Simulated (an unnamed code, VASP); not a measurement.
# Mg2Te3O8 (C2/c): VASP beside the unnamed code, part 2 of 3

Wanted: the spread between two codes on one cell, functional and k mesh. Of the first pair: The structure shown is the start of the unnamed-code relaxation below; VASP solves that cell, so the two are compared at the walk's first step.

VASP 6.6.1 and the unnamed code.

So far: The starting structure; the unnamed code: relaxation, PBEsol.

### Step 3. VASP: single point, PBEsol, start cell, pair 1

Level of this step: PBEsol; plane waves and PAW (Mg, Te, O) (VASP).

The same cell, functional, mesh and smearing now go to VASP, with its own data sets.

Lines of VASP's logs that name or quote its potential files are left out.

The input, INCAR:

```
SYSTEM = Mg2Te3O8
PREC = Accurate
ENCUT = 520
EDIFF = 1E-06
NELM = 120
ISMEAR = -1
SIGMA = 0.01
LREAL = .FALSE.
ALGO = Normal
GGA = PS
NBANDS = 88
LORBIT = 11
LWAVE = .FALSE.
LCHARG = .FALSE.
ISIF = 2
LASPH = .TRUE.
GGA_COMPAT = .FALSE.
EFERMI = MIDGAP
KPAR = 4
```

The input, POSCAR:

```
Mg2Te3O8
1.0
    6.2991220000     -2.6095740000      0.0000000000
    6.2991220000      2.6095740000      0.0000000000
   -1.6982200000      0.0000000000     11.4586830000
Mg Te O
4 6 16
Direct
    0.4244092988      0.0398392561      0.3525079409
    0.9601607498      0.5755907072      0.1474921027
    0.5755907012      0.9601607558      0.6474921027
    0.0398392501      0.4244093047      0.8525079409
    0.8385788255      0.1614211804      0.2500000218
    0.1614211745      0.8385788314      0.7500000218
    0.0536652655      0.6744351749      0.4438373720
    0.3255648310      0.9463347404      0.0561626716
    0.9463347345      0.3255648369      0.5561626716
    0.6744351690      0.0536652714      0.9438373720
    0.7463471074      0.7273145049      0.4732760082
    0.2726855010      0.2536528985      0.0267240354
    0.2536528926      0.2726855069      0.5267240354
    0.7273144990      0.7463471133      0.9732760082
    0.7530509655      0.0181957805      0.3638897463
    0.9818042254      0.2469490404      0.1361102973
    0.2469490345      0.9818042313      0.6361102973
    0.0181957746      0.7530509714      0.8638897463
    0.9845391765      0.8548160935      0.1469178002
    0.1451839124      0.0154608294      0.3530822434
    0.0154608235      0.1451839183      0.8530822434
    0.8548160876      0.9845391824      0.6469178002
    0.1560499742      0.4447940433      0.3075171466
    0.5552059626      0.8439500318      0.1924828970
    0.8439500258      0.5552059686      0.6924828970
    0.4447940374      0.1560499801      0.8075171466
```

The input, KPOINTS:

```
Automatic mesh
0
Gamma
6 6 3
0 0 0
```

The projector-augmented-wave data sets are Mg, Te and O (PBE family, release 64).

Run with:

```bash
$ mpirun -np 4 vasp_std
```

Numbers of over 12 decimals in the logs are rounded to 6 here.

Log:

```text
[banner, memory and clock lines left out]
running    4 mpi-ranks, on    1 nodes
 distrk:  each k-point on    1 cores,    4 groups
 distr:  one band on    1 cores,    1 groups

 POSCAR found type information on POSCAR MgTeO
 POSCAR found :  3 types and      26 ions
|                                                                             |
|               ----> ADVICE to this user running VASP <----                  |
|                                                                             |
|     You have a (more or less) 'large supercell' and for larger cells it     |
|     might be more efficient to use real-space projection operators.         |
|     Therefore, try LREAL= Auto in the INCAR file.                           |
|     Mind: For very accurate calculation, you might also keep the            |
|     reciprocal projection scheme (i.e. LREAL=.FALSE.).                      |
|                                                                             |

|                                                                             |
|               ----> ADVICE to this user running VASP <----                  |
|                                                                             |
|     You enforced a specific xc type in the INCAR file but a different       |
|     [... a line on the potential file left out ...]
|     I HOPE YOU KNOW WHAT YOU ARE DOING!                                     |
|                                                                             |

 LDA part: xc-table for (Slater+PW92), standard interpolation
 POSCAR, INCAR and KPOINTS ok, starting setup
 FFT: planning ... GRIDC
 FFT: planning ... GRID_SOFT
 FFT: planning ... GRID
 WAVECAR not read
 entering main loop
       N       E                     dE             d eps       ncg     rms          rms(c)
DAV:   1     0.954756865904E+03    0.95476E+03   -0.68304E+04  5984   0.144E+03
DAV:   2    -0.901592489049E+02   -0.10449E+04   -0.10117E+04  7512   0.309E+02
DAV:   3    -0.182151838722E+03   -0.91993E+02   -0.90905E+02  6808   0.991E+01
DAV:   4    -0.184162698822E+03   -0.20109E+01   -0.19972E+01  7176   0.146E+01
DAV:   5    -0.184202233127E+03   -0.39534E-01   -0.39489E-01  6984   0.210E+00    0.659E+01
DAV:   6    -0.155091806226E+03    0.29110E+02   -0.12286E+02  6520   0.397E+01    0.329E+01
DAV:   7    -0.155136663098E+03   -0.44857E-01   -0.12090E+01  6680   0.110E+01    0.207E+01
DAV:   8    -0.154964782036E+03    0.17188E+00   -0.63366E-01  7120   0.318E+00    0.932E+00
DAV:   9    -0.154928575242E+03    0.36207E-01   -0.19483E-01  7096   0.176E+00    0.207E+00
DAV:  10    -0.154925398420E+03    0.31768E-02   -0.27586E-02  6680   0.725E-01    0.219E+00
DAV:  11    -0.154925219020E+03    0.17940E-03   -0.99132E-03  6480   0.376E-01    0.731E-01
DAV:  12    -0.154925155101E+03    0.63919E-04   -0.90903E-04  7712   0.161E-01    0.437E-01
DAV:  13    -0.154925323646E+03   -0.16854E-03   -0.79730E-04  6376   0.903E-02    0.251E-01
DAV:  14    -0.154925444022E+03   -0.12038E-03   -0.37009E-04  7416   0.868E-02    0.313E-01
DAV:  15    -0.154925457026E+03   -0.13004E-04   -0.63626E-05  6992   0.294E-02    0.184E-01
DAV:  16    -0.154925457610E+03   -0.58370E-06   -0.11699E-05  6832   0.152E-02    0.135E-01
DAV:  17    -0.154925461451E+03   -0.38409E-05   -0.10573E-05  6904   0.127E-02    0.502E-02
DAV:  18    -0.154925462521E+03   -0.10706E-05   -0.21970E-06  4800   0.637E-03    0.245E-02
DAV:  19    -0.154925462723E+03   -0.20107E-06   -0.97111E-07  3168   0.355E-03
   1 F= -.15492546E+03 E0= -.15492546E+03  d E =0.000000E+00
```

Hardware: 4 MPI ranks of Intel Xeon Platinum 8559C (Emerald Rapids), shared host.

OUTCAR, selected parts (step 3):

```text
ion  position               nearest neighbor table
   1  0.424  0.040  0.353-  20 2.03  24 2.03  23 2.06  15 2.13  11 2.16  13 2.26   7 3.18   7 3.20
                             3 3.43   9 3.44   8 3.47   5 3.51   2 3.60   2 3.60
   2  0.960  0.576  0.147-  19 2.03  23 2.03  24 2.06  16 2.13  12 2.16  14 2.26   8 3.18   8 3.20
                             4 3.43  10 3.44   7 3.47   5 3.51   1 3.60   1 3.60
   3  0.576  0.960  0.647-  22 2.03  26 2.03  25 2.06  17 2.13  13 2.16  11 2.26   9 3.18   9 3.20
                             1 3.43   7 3.44  10 3.47   6 3.51   4 3.60   4 3.60
   4  0.040  0.424  0.853-  21 2.03  25 2.03  26 2.06  18 2.13  14 2.16  12 2.26  10 3.18  10 3.20
                             2 3.43   8 3.44   9 3.47   6 3.51   3 3.60   3 3.60
   5  0.839  0.161  0.250-  19 1.87  20 1.87  16 2.10  15 2.10   2 3.51   1 3.51   8 3.53   7 3.53

  LATTYP: Found a base centered monoclinic cell.
 ALAT       =    12.5982440000
 B/A-ratio  =     0.4142758308
 C/A-ratio  =     0.9194805865
 COS(beta)  =    -0.1466024984

 Subroutine GETGRP returns: Found  4 space group operations
 (whereof  2 operations were pure point group operations)

The static configuration has the point symmetry S_2 .
 The point group associated with its full space group is C_2h.

 Found     34 irreducible k-points:

   k-points           NKPTS =     34   k-points in BZ     NKDIM =     34   number of bands    NBANDS=     88

   dimension x,y,z NGX =    54 NGY =   54 NGZ =   90
   dimension x,y,z NGXF=   108 NGYF=  108 NGZF=  180

   ENCUT  =  520.0 eV  38.22 Ry    6.18 a.u.  12.68 12.68 21.54*2*pi/ulx,y,z

   NELECT =     140.0000    total number of electrons

 k-points in reciprocal lattice and weights: Automatic mesh
   0.00000000  0.00000000  0.00000000       0.009
   0.16666667 -0.00000000  0.00000000       0.037
   0.33333333 -0.00000000 -0.00000000       0.037
   0.50000000 -0.00000000  0.00000000       0.019
   0.16666667  0.16666667  0.00000000       0.019
   0.33333333  0.16666667  0.00000000       0.037
   0.50000000  0.16666667  0.00000000       0.037
  -0.33333333  0.16666667  0.00000000       0.037
  -0.16666667  0.16666667  0.00000000       0.019
[...]
-0.16666667 -0.33333333  0.33333333       0.037
  -0.16666667 -0.16666667  0.33333333       0.019

 average (electrostatic) potential at core
       1 -34.7573       2 -34.7573       3 -34.7573       4 -34.7573       5 -91.0382
       6 -91.0382       7 -91.1825       8 -91.1825       9 -91.1825      10 -91.1825
      11 -70.6808      12 -70.6808      13 -70.6808      14 -70.6808      15 -70.6250
      16 -70.6250      17 -70.6250      18 -70.6250      19 -70.1448      20 -70.1448
      21 -70.1448      22 -70.1448      23 -70.1373      24 -70.1373      25 -70.1373
      26 -70.1373

 E-fermi :   5.1610

 k-point     1 :       0.0000    0.0000    0.0000
  band No.  band energies     occupation
    ...
     66       2.8011      2.00000
     67       3.0421      2.00000
     68       3.0616      2.00000
     69       3.1891      2.00000
     70       3.3799      2.00000
     71       7.2802      0.00000
     72       7.4420      0.00000
     73       7.5836      0.00000
     74       7.6251      0.00000
     75       7.7462      0.00000
    ...

 k-point     2 :       0.1667   -0.0000    0.0000
  band No.  band energies     occupation
    ...
     66       2.8317      2.00000
     67       3.0178      2.00000
     68       3.0869      2.00000
     69       3.1966      2.00000
     70       3.3286      2.00000
     71       7.3346      0.00000
     72       7.3695      0.00000
     73       7.5706      0.00000
     74       7.6394      0.00000
     75       7.9005      0.00000
    ...

 k-point     3 :       0.3333   -0.0000   -0.0000
  band No.  band energies     occupation
    ...
     66       2.8618      2.00000
     67       2.9640      2.00000
     68       3.0921      2.00000
     69       3.2159      2.00000
     70       3.2430      2.00000
     71       7.1540      0.00000
     72       7.6015      0.00000
     73       7.6678      0.00000
     74       7.7049      0.00000
     75       7.8742      0.00000
    ...

  Total        3.1420477      4.6273807      3.7905656      0.0000000      0.0000000      0.7192841
  in kB       13.3631552     19.6802892     16.1213073      0.0000000      0.0000000      3.0591214
  external PRESSURE =      16.3882506 kB  Pullay stress =       0.0000000 kB

  energy-cutoff  :      520.00
  volume of cell :      376.72
      direct lattice vectors                 reciprocal lattice vectors
     6.299122000 -2.609574000  0.000000000     0.079376142 -0.191602154  0.011763843
     6.299122000  2.609574000  0.000000000     0.079376142  0.191602154  0.011763843
    -1.698220000  0.000000000 11.458683000     0.000000000  0.000000000  0.087270064

 POSITION                                       TOTAL-FORCE (eV/Angst)
 -----------------------------------------------------------------------------------
      2.32572     -1.00356      4.03928        -0.001677      0.007877      0.008413
      9.42341     -1.00356      1.69007         0.001677      0.007877     -0.008413
      8.57430      1.00356      7.41941         0.001677     -0.007877     -0.008413
      1.47661      1.00356      9.76862        -0.001677     -0.007877      0.008413
      5.87457     -1.76709      2.86467        -0.000000      0.456911     -0.000000
      5.02546      1.76709      8.59401        -0.000000     -0.456911     -0.000000
      3.83266      1.61995      5.08579         0.374026     -0.169917      0.495649
      7.91647      1.61995      0.64355        -0.374026     -0.169917     -0.495649
      7.06736     -1.61994      6.37289        -0.374026      0.169917     -0.495649
      2.98355     -1.61994     10.81513         0.374026      0.169917      0.495649
      8.47905     -0.04967      5.42312        -0.320509      0.243289      0.034934
      3.27009     -0.04967      0.30622         0.320509      0.243289     -0.034934
      2.42098      0.04967      6.03556         0.320509     -0.243289     -0.034934
      7.62994      0.04967     11.15246        -0.320509     -0.243289      0.034934
      4.24021     -1.91766      4.16970        -0.032084      0.307371     -0.052483
      7.50892     -1.91766      1.55964         0.032084      0.307371      0.052483
      6.65981      1.91766      7.28899         0.032084     -0.307371      0.052483
      3.39110      1.91766      9.89904        -0.032084     -0.307371     -0.052483
     11.33682     -0.33852      1.68348        -0.144869     -0.250446     -0.378109
      0.41231     -0.33852      4.04586         0.144869     -0.250446      0.378109
     -0.43680      0.33852      9.77520         0.144869      0.250446      0.378109
     10.48771      0.33852      7.41283        -0.144869      0.250446     -0.378109
      3.26256      0.75350      3.52374        -0.104763     -0.211660     -0.348463
      8.48658      0.75350      2.20560         0.104763     -0.211660      0.348463
      7.63747     -0.75350      7.93494         0.104763      0.211660      0.348463
      2.41345     -0.75350      9.25308        -0.104763      0.211660     -0.348463
 -----------------------------------------------------------------------------------
    total drift:                               -0.000236     -0.000208     -0.002574

  FREE ENERGIE OF THE ION-ELECTRON SYSTEM (eV)
  ---------------------------------------------------
  free  energy   TOTEN  =      -154.9254627225 eV

  energy  without entropy=     -154.9254627225  energy(sigma->0) =     -154.92546272

 total charge
# of ion       s       p       d       tot
------------------------------------------
    1        0.135   0.157   0.068   0.360
    2        0.135   0.157   0.068   0.360
    3        0.135   0.157   0.068   0.360
    4        0.135   0.157   0.068   0.360
    5        1.406   1.582   0.281   3.269
    6        1.406   1.582   0.281   3.269
    7        1.426   1.554   0.268   3.248
    8        1.426   1.554   0.268   3.248
    9        1.426   1.554   0.268   3.248
   10        1.426   1.554   0.268   3.248
   11        1.571   3.466   0.000   5.037
   12        1.571   3.466   0.000   5.037
   13        1.571   3.466   0.000   5.037
   14        1.571   3.466   0.000   5.037
   15        1.574   3.471   0.000   5.045
   16        1.574   3.471   0.000   5.045
   17        1.574   3.471   0.000   5.045
   18        1.574   3.471   0.000   5.045
   19        1.572   3.453   0.000   5.025
   20        1.572   3.453   0.000   5.025
   21        1.572   3.453   0.000   5.025
   22        1.572   3.453   0.000   5.025
   23        1.565   3.502   0.000   5.067
   24        1.565   3.502   0.000   5.067
   25        1.565   3.502   0.000   5.067
   26        1.565   3.502   0.000   5.067
--------------------------------------------------
tot         34.183  65.578   1.906 101.667

[... 3 further parts left out ...]
```

The run ends at a pressure of 1.64 GPa, with forces up to 0.64 eV/Å.

### Step 4. Comparison

Known differences besides the potentials themselves: the data sets hold 232 valence electrons in the unnamed code (on its default PAW (the set named soft_2) files) and 140 in VASP; the cutoff is 420 eV in the unnamed code and 520 eV in VASP; the unnamed code makes its cores anew for this functional, VASP keeps those of its PBE data sets. Total energies have different zeros and are not compared.

Forces on 9 of the 26 atoms, those with the largest forces and the largest differences (eV/Å; atoms numbered as in POSCAR):

| atom | unnamed code x, y, z | VASP x, y, z |
| --- | --- | --- |
| Te5 | 0.000, 0.248, 0.000 | 0.000, 0.457, 0.000 |
| Te6 | 0.000, -0.248, 0.000 | 0.000, -0.457, 0.000 |
| Te7 | 0.259, -0.134, 0.368 | 0.374, -0.170, 0.496 |
| Te8 | -0.259, -0.134, -0.368 | -0.374, -0.170, -0.496 |
| Te9 | -0.259, 0.134, -0.368 | -0.374, 0.170, -0.496 |
| Te10 | 0.259, 0.134, 0.368 | 0.374, 0.170, 0.496 |
| O19 | -0.076, -0.159, -0.305 | -0.145, -0.250, -0.378 |
| O21 | 0.076, 0.159, 0.305 | 0.145, 0.250, 0.378 |
| O22 | -0.076, 0.159, -0.305 | -0.145, 0.250, -0.378 |

The forces differ by 68 meV/Å r.m.s., which is 27.8 % of the r.m.s. force of 0.246 eV/Å (both taken over all components).

### Step 5. The unnamed code: relaxation, PBEsol

This run makes the geometry at which the two programs are then compared. The cell compared in this pair holds 377.50 Å³, against 376.72 Å³ for the pair before.

The structure compared here is the end of the unnamed-code relaxation.

This is the run of step 2 again, met here at its other cell.

[end of part 2 of 3]

[Lines on the potential files, build, host, timing and source positions are cut from VASP's logs without a mark.]

[Logs are printed without paths, hosts, clocks, repeated set-up lines and the standing remarks that a program may print on its own settings, such as how far it seeks lower states.]

[Hosts, paths, dates, database ids (printed as entryN), source tags and the programs' standing remarks are cut or masked in the printed files.]

[VASP runs that did not converge can be left out without a line of their own.]
